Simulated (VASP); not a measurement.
# YTe (I4/mmm) in VASP: notebook, part 2 of 2

VASP 6.6.1. The steps go on from the part before.

### 5 Single point, PBEsol (zz strain of -1 %)

INCAR reads:

```
PREC = Accurate
ENCUT = 520
EDIFF = 1E-6
ISMEAR = -1
SIGMA = 0.05
LREAL = False
LASPH = True
NELM = 60
ALGO = Normal
ISIF = 2
LWAVE = False
LCHARG = True
GGA = PS
LELF = True
LVHAR = True
NBANDS = 16
```

KPOINTS reads:

```
Automatic mesh
0
Gamma
  12 12 12
```

POSCAR reads:

```
YTe
1.0
    0.0000000000      3.0475000000      3.0170250000
    3.0475000000      0.0000000000      3.0170250000
    3.0475000000      3.0475000000      0.0000000000
Y Te
1 1
Direct
    0.0000000000      0.0000000000      0.0000000000
    0.5000000000      0.5000000000      0.5000000000
```

Potentials or basis: VASP PAW PBE potentials, release 64 (Y_sv, Te).

The run is started by

```bash
$ cat potpaw_PBE.64/Y_sv/POTCAR potpaw_PBE.64/Te/POTCAR > POTCAR
$ mpirun -np 1 vasp_std > vasp.out
```

OUTCAR:

```text
PREC = Accurate
   ENCUT = 520
   EDIFF = 1E-6
   ISMEAR = -1
   LREAL = False
   LASPH = True
   NELM = 60
   ISIF = 2
   GGA = PS

 ion  position               nearest neighbor table
   1  0.000  0.000  0.000-   2 3.02   2 3.02   2 3.05   2 3.05   2 3.05   2 3.05
   2  0.500  0.500  0.500-   1 3.02   1 3.02   1 3.05   1 3.05   1 3.05   1 3.05

  LATTYP: Found a body centered tetragonal cell.
 ALAT       =     4.3098158313
 C/A-ratio  =     1.4000714267

  Lattice vectors:

 A1 = (   0.0000000000,  -3.0475000000,  -3.0170250000)
 A2 = (   0.0000000000,   3.0475000000,  -3.0170250000)
 A3 = (   3.0475000000,   0.0000000000,   3.0170250000)

Analysis of symmetry for initial positions (statically):
=====================================================================
 Subroutine PRICEL returns:
 Original cell was already a primitive cell.

 Routine SETGRP: Setting up the symmetry group for a
 body centered tetragonal supercell.

 Subroutine GETGRP returns: Found 16 space group operations
 (whereof 16 operations were pure point group operations)
 out of a pool of 16 trial point group operations.

The static configuration has the point symmetry D_4h.

Analysis of symmetry for dynamics (positions and initial velocities):
=====================================================================
 Subroutine PRICEL returns:
 Original cell was already a primitive cell.

 Routine SETGRP: Setting up the symmetry group for a
 body centered tetragonal supercell.

 Subroutine GETGRP returns: Found 16 space group operations
 (whereof 16 operations were pure point group operations)
 out of a pool of 16 trial point group operations.

The dynamic configuration has the point symmetry D_4h.

 Subroutine INISYM returns: Found 16 space group operations
 (whereof 16 operations are pure point group operations),
 and found     1 'primitive' translations

----------------------------------------------------------------------------------------

                                     Primitive cell

  volume of cell :      56.0398

  direct lattice vectors                    reciprocal lattice vectors
     0.000000000  3.047500000  3.017025000    -0.164068909  0.164068909  0.165726171
     3.047500000  0.000000000  3.017025000     0.164068909 -0.164068909  0.165726171
     3.047500000  3.047500000  0.000000000     0.164068909  0.164068909 -0.165726171

  length of vectors
     4.288320895  4.288320895  4.309815831     0.285135718  0.285135718  0.285135718

  position of ions in fractional coordinates (direct lattice)
     0.000000000  0.000000000  0.000000000
     0.500000000  0.500000000  0.500000000

  ion indices of the primitive-cell ions
   primitive index   ion index
                 1           1
                 2           2

----------------------------------------------------------------------------------------

 KPOINTS: Automatic mesh

Automatic generation of k-mesh.
 Grid dimensions read from file:
 generate k-points for:   12   12   12

 Generating k-lattice:

  Cartesian coordinates                     Fractional coordinates (reciprocal lattice)
    -0.013672409  0.013672409  0.013810514     0.083333333  0.000000000  0.000000000
     0.013672409 -0.013672409  0.013810514     0.000000000  0.083333333  0.000000000
     0.013672409  0.013672409 -0.013810514     0.000000000  0.000000000  0.083333333

  Length of vectors
     0.023761310  0.023761310  0.023761310

  Shift w.r.t. Gamma in fractional coordinates (k-lattice)
     0.000000000  0.000000000  0.000000000

 Subroutine IBZKPT returns following result:
 ===========================================

 Found    163 irreducible k-points:

 Following reciprocal coordinates:
            Coordinates               Weight
  0.000000  0.000000  0.000000      1.000000
  0.083333  0.000000  0.000000      8.000000
  0.166667  0.000000  0.000000      8.000000
  0.250000 -0.000000  0.000000      8.000000
  0.333333  0.000000  0.000000      8.000000
  0.416667  0.000000  0.000000      8.000000
[... 16 lines left out ...]
  0.500000  0.166667  0.000000      8.000000
 -0.416667  0.166667  0.000000      8.000000
 [... further k-points ...]
   k-points           NKPTS =    163   k-points in BZ     NKDIM =    163   number of bands    NBANDS=     16
   number of dos      NEDOS =    301   number of ions     NIONS =      2
   total plane-waves  NPLWV =  32768
   dimension x,y,z NGX =    32 NGY =   32 NGZ =   32
   dimension x,y,z NGXF=    64 NGYF=   64 NGZF=   64
   ions per type =               1   1
   NGX,Y,Z   is equivalent  to a cutoff of  12.41, 12.41, 12.34 a.u.
   NGXF,Y,Z  is equivalent  to a cutoff of  24.81, 24.81, 24.69 a.u.
 SYSTEM =  unknown system
   PREC   = accura    normal or accurate (medium, high low for compatibility)
   ISTART =      0    job   : 0-new  1-cont  2-samecut
   ICHARG =      2    charge: 1-file 2-atom 10-const
   ISPIN  =      1    spin polarized calculation?
   LNONCOLLINEAR =      F non collinear calculations
   LSORBIT =      F    spin-orbit coupling
   LASPH  =      T    aspherical Exc in radial PAW
   ENCUT  =  520.0 eV  38.22 Ry    6.18 a.u.   7.97  7.97  8.01*2*pi/ulx,y,z
   NELM   =     60;   NELMIN=  2; NELMDL= -5     # of ELM steps
   EDIFF  = 0.1E-05   stopping-criterion for ELM
   LREAL  =      F    real-space projection
   EDIFFG = 0.1E-04   stopping-criterion for IOM
   NSW    =      0    number of steps for IOM
   IBRION =     -1    ionic relax: 0-MD 1-quasi-New 2-CG
   NFREE  =      0    steps in history (QN), initial steepest desc. (CG)
   ISIF   =      2    stress and relaxation
   ISYM   =      2    0-nonsym 1-usesym 2-fastsym
   POTIM  = 0.5000    time-step for ionic-motion
   TEBEG  =    0.0;   TEEND  =   0.0 temperature during run
   PSTRESS=    0.0 pullay stress
   NELECT =      17.0000    total number of electrons
   NUPDOWN=      -1.0000    fix difference up-down
   EMIN   =  10.00;   EMAX   =-10.00  energy-range for DOS
   EFERMI =   0.00;   METHOD = LEGACY
   ISMEAR =    -1;   SIGMA  =   0.05  broadening in eV -4-tet -1-fermi 0-gaus
   EFERMI_NEDOS =   21; number of points for ismear=-14 and -15
   IALGO  =     38    algorithm
   IMIX   =      4    mixing-type and parameters
     AMIX     =   0.40;   BMIX     =  1.00
     AMIX_MAG =   1.60;   BMIX_MAG =  1.00
  volume/ion in A,a.u.               =      28.02       189.09
  Fermi-wavevector in a.u.,A,eV,Ry     =   1.099999  2.078697 16.463025  1.209998
  Thomas-Fermi vector in A             =   2.236403
   LORBIT       =      0    0 simple, 1 ext, 2 COOP (PROOUT), +10 PAW based schemes
   GGA     = PS    functional components
   LHFCALC =     F    Hartree Fock is set to
   AEXX    =    0.0000 exact exchange contribution
   IVDW    =     0    specifies the selected vdW correction
   LEPSILON=     F    determine dielectric tensor
   LRPA    =     F    only Hartree local field effects (RPA)
 non-spin polarized calculation
  energy-cutoff  :      520.00
  volume of cell :       56.04
 maximum number of plane-waves:      1524
   NGX = 15   NGY = 15   NGZ = 17

 number of electron      17.0000001 magnetization

 Free energy of the ion-electron system (eV)
  ---------------------------------------------------
  ext. energy  EPLUGINS =         0.00000000
  ---------------------------------------------------
  free energy    TOTEN  =       -13.09614455 eV

  energy without entropy =      -13.08936372  energy(sigma->0) =      -13.09275413

 E-fermi :   6.9738     XC(G=0): -10.0851

 val. band max:        6.9119576708   @ k =   0.5000   0.0833   0.2500
 cond. band min:       6.9796838827   @ k =  -0.0833   0.0833   0.0000
 fundamental gap:      0.0677262118
 Fermi energy:         6.9737582931

 k-point     1 :       0.0000    0.0000    0.0000
  band No.  band energies     occupation
      1     -36.6842      2.00000
      2     -16.7061      2.00000
      3     -16.7046      2.00000
      4     -16.7046      2.00000
      5      -6.3314      2.00000
      6       4.7886      2.00000
[... 8 lines left out ...]
     15      12.1686      0.00000
     16      17.3428      0.00000

 k-point     2 :       0.0833    0.0000    0.0000
  band No.  band energies     occupation
      1     -36.6837      2.00000
      2     -16.7157      2.00000
      3     -16.7058      2.00000
      4     -16.7051      2.00000
      5      -6.2663      2.00000
      6       4.2482      2.00000
[... 8 lines left out ...]
     15      12.4167      0.00000
     16      16.1342      0.00000
[... 387 lines left out ...]
      5      -5.2371      2.00000
      6       0.9860      2.00000
[... 8 lines left out ...]
     15      12.6700      0.00000
     16      13.4773      0.00000

 k-point    24 :      -0.4167    0.1667    0.0000
  band No.  band energies     occupation
      1     -36.6761      2.00000
      2     -16.8383      2.00000
      3     -16.7368      2.00000
      4     -16.7178      2.00000
      5      -5.2079      2.00000
      6       0.9238      2.00000
[... 8 lines left out ...]
     15      13.1952      0.00000
     16      13.4532      0.00000

 [... further k-points ...]
[... 5 lines left out ...]
  --------------------------------------------------------------------------------------
  -------------------------------------------------------------------------------------
  Total       -0.1037726     -0.1037726      0.5139892      0.0000000      0.0000000      0.0000000
  in kB       -2.9668590     -2.9668590     14.6949554      0.0000000      0.0000000      0.0000000
  external PRESSURE =       2.9204125 kB  Pullay stress =       0.0000000 kB

 VOLUME and BASIS-vectors are now :
 -----------------------------------------------------------------------------
  energy-cutoff  :      520.00
  volume of cell :       56.04
      direct lattice vectors                 reciprocal lattice vectors
     0.000000000  3.047500000  3.017025000    -0.164068909  0.164068909  0.165726171
     3.047500000  0.000000000  3.017025000     0.164068909 -0.164068909  0.165726171
     3.047500000  3.047500000  0.000000000     0.164068909  0.164068909 -0.165726171

 POSITION                                       TOTAL-FORCE (eV/Angst)
 -----------------------------------------------------------------------------------
      0.00000      0.00000      0.00000        -0.000000      0.000000      0.000000
      3.04750      3.04750      3.01702         0.000000     -0.000000      0.000000
 -----------------------------------------------------------------------------------
    total drift:                                0.000000     -0.000000     -0.000000

  FREE ENERGIE OF THE ION-ELECTRON SYSTEM (eV)
  ---------------------------------------------------
  free  energy   TOTEN  =       -13.0961445452 eV

  energy  without entropy=      -13.0893637164  energy(sigma->0) =      -13.09275413
```

OSZICAR:

```text
N       E                     dE             d eps       ncg     rms          rms(c)
DAV:   1     0.549172520455E+02    0.54917E+02   -0.75000E+03  5216   0.938E+02
DAV:   2    -0.104939396325E+02   -0.65411E+02   -0.62207E+02  7048   0.191E+02
DAV:   3    -0.135064699065E+02   -0.30125E+01   -0.29918E+01  7216   0.311E+01
DAV:   4    -0.135969944967E+02   -0.90525E-01   -0.90489E-01  7016   0.546E+00
DAV:   5    -0.135985843439E+02   -0.15898E-02   -0.15898E-02  7008   0.631E-01    0.235E+01
DAV:   6    -0.131607840016E+02    0.43780E+00   -0.56906E-01  6144   0.427E+00    0.166E+01
DAV:   7    -0.131170346744E+02    0.43749E-01   -0.45815E-01  7048   0.381E+00    0.294E+00
DAV:   8    -0.130967573858E+02    0.20277E-01   -0.12086E-01  5720   0.210E+00    0.336E-01
DAV:   9    -0.130963417403E+02    0.41565E-03   -0.57802E-03  6312   0.510E-01    0.245E-01
DAV:  10    -0.130961520633E+02    0.18968E-03   -0.59644E-04  6704   0.139E-01    0.178E-01
DAV:  11    -0.130961438692E+02    0.81941E-05   -0.74073E-05  6064   0.667E-02    0.524E-02
DAV:  12    -0.130961445452E+02   -0.67595E-06   -0.74386E-06  6928   0.179E-02
   1 F= -.13096145E+02 E0= -.13092754E+02  d E =-.678083E-02
```

stdout:

```text
POSCAR found type information on POSCAR Y Te
 POSCAR found :  2 types and       2 ions
 scaLAPACK will be used
 -----------------------------------------------------------------------------
|                                                                             |
|                                                                             |
|     You enforced a specific xc type in the INCAR file but a different       |
|     I HOPE YOU KNOW WHAT YOU ARE DOING!                                     |
|                                                                             |
 -----------------------------------------------------------------------------

 LDA part: xc-table for (Slater+PW92), standard interpolation
 POSCAR, INCAR and KPOINTS ok, starting setup
 FFT: planning ... GRIDC
 FFT: planning ... GRID_SOFT
 FFT: planning ... GRID
 WAVECAR not read
 entering main loop
```

It took 36 s on 1 thread of Intel Xeon 6975P-C (Granite Rapids), shared host; peak memory 0.31 GiB.

What came out:

| Item | Value |
| --- | --- |
| Free energy | -13.0961 eV |
| Pressure | 0.3 GPa |
| Band gap on the k mesh | zero (an odd number of electrons rules out a gap without spin polarisation) |

Levels at points of the mesh, in eV from the Fermi level:
| k point | band 6 | band 7 | band 8 | band 9 | band 10 | band 11 | band 12 | band 13 |
| --- | --- | --- | --- | --- | --- | --- | --- | --- |
| (0.00, 0.00, 0.00) | -2.19 | -2.19 | -2.17 | -0.32 | -0.32 | -0.24 | 0.31 | 0.35 |
| (0.50, 0.00, 0.00) | -6.41 | -4.19 | -4.18 | 1.56 | 1.77 | 1.80 | 1.94 | 4.52 |
| (0.50, 0.50, 0.00) | -5.13 | -3.37 | -3.37 | -1.98 | 1.29 | 1.48 | 2.58 | 2.58 |
| (0.50, 0.00, 0.50) | -5.18 | -3.32 | -3.31 | -1.98 | 1.26 | 1.50 | 2.56 | 2.61 |

Caveat: the cell differs from its parent crystal (zz strain of -1 %); the PAW data sets were made with another functional, which shifts forces and pressure a little; spin-orbit coupling is left out, which moves the levels of the heavy elements.

### 6 Summary

| cell | gap on the mesh (eV) | pressure (GPa) |
| --- | --- | --- |
| a = 4.267, b = 4.267, c = 4.224 Å, angles 60.3, 60.3, 59.3°, 2 atoms | none | 2.6 |
| a = 4.267, b = 4.267, c = 4.310 Å, angles 59.7, 59.7, 60.7°, 2 atoms | none | 1.1 |
| a = 4.288, b = 4.288, c = 4.267 Å, angles 60.2, 60.2, 59.7°, 2 atoms | none | 1.0 |
| a = 4.288, b = 4.288, c = 4.310 Å, angles 59.8, 59.8, 60.3°, 2 atoms | none | 0.3 |

Alike in all rows: task single point; level PBEsol; potentials or basis VASP PAW PBE potentials, release 64 (Y_sv, Te); no spin polarisation; k mesh 12 × 12 × 12; cutoff (eV) 520; smearing fermi-dirac 0.05 eV.

Caveats: the PAW data sets were made with another functional, which shifts forces and pressure a little; spin-orbit coupling is left out, which moves the levels of the heavy elements.

Total energies depend on the potentials used, so only differences within one code and one set of settings carry meaning.
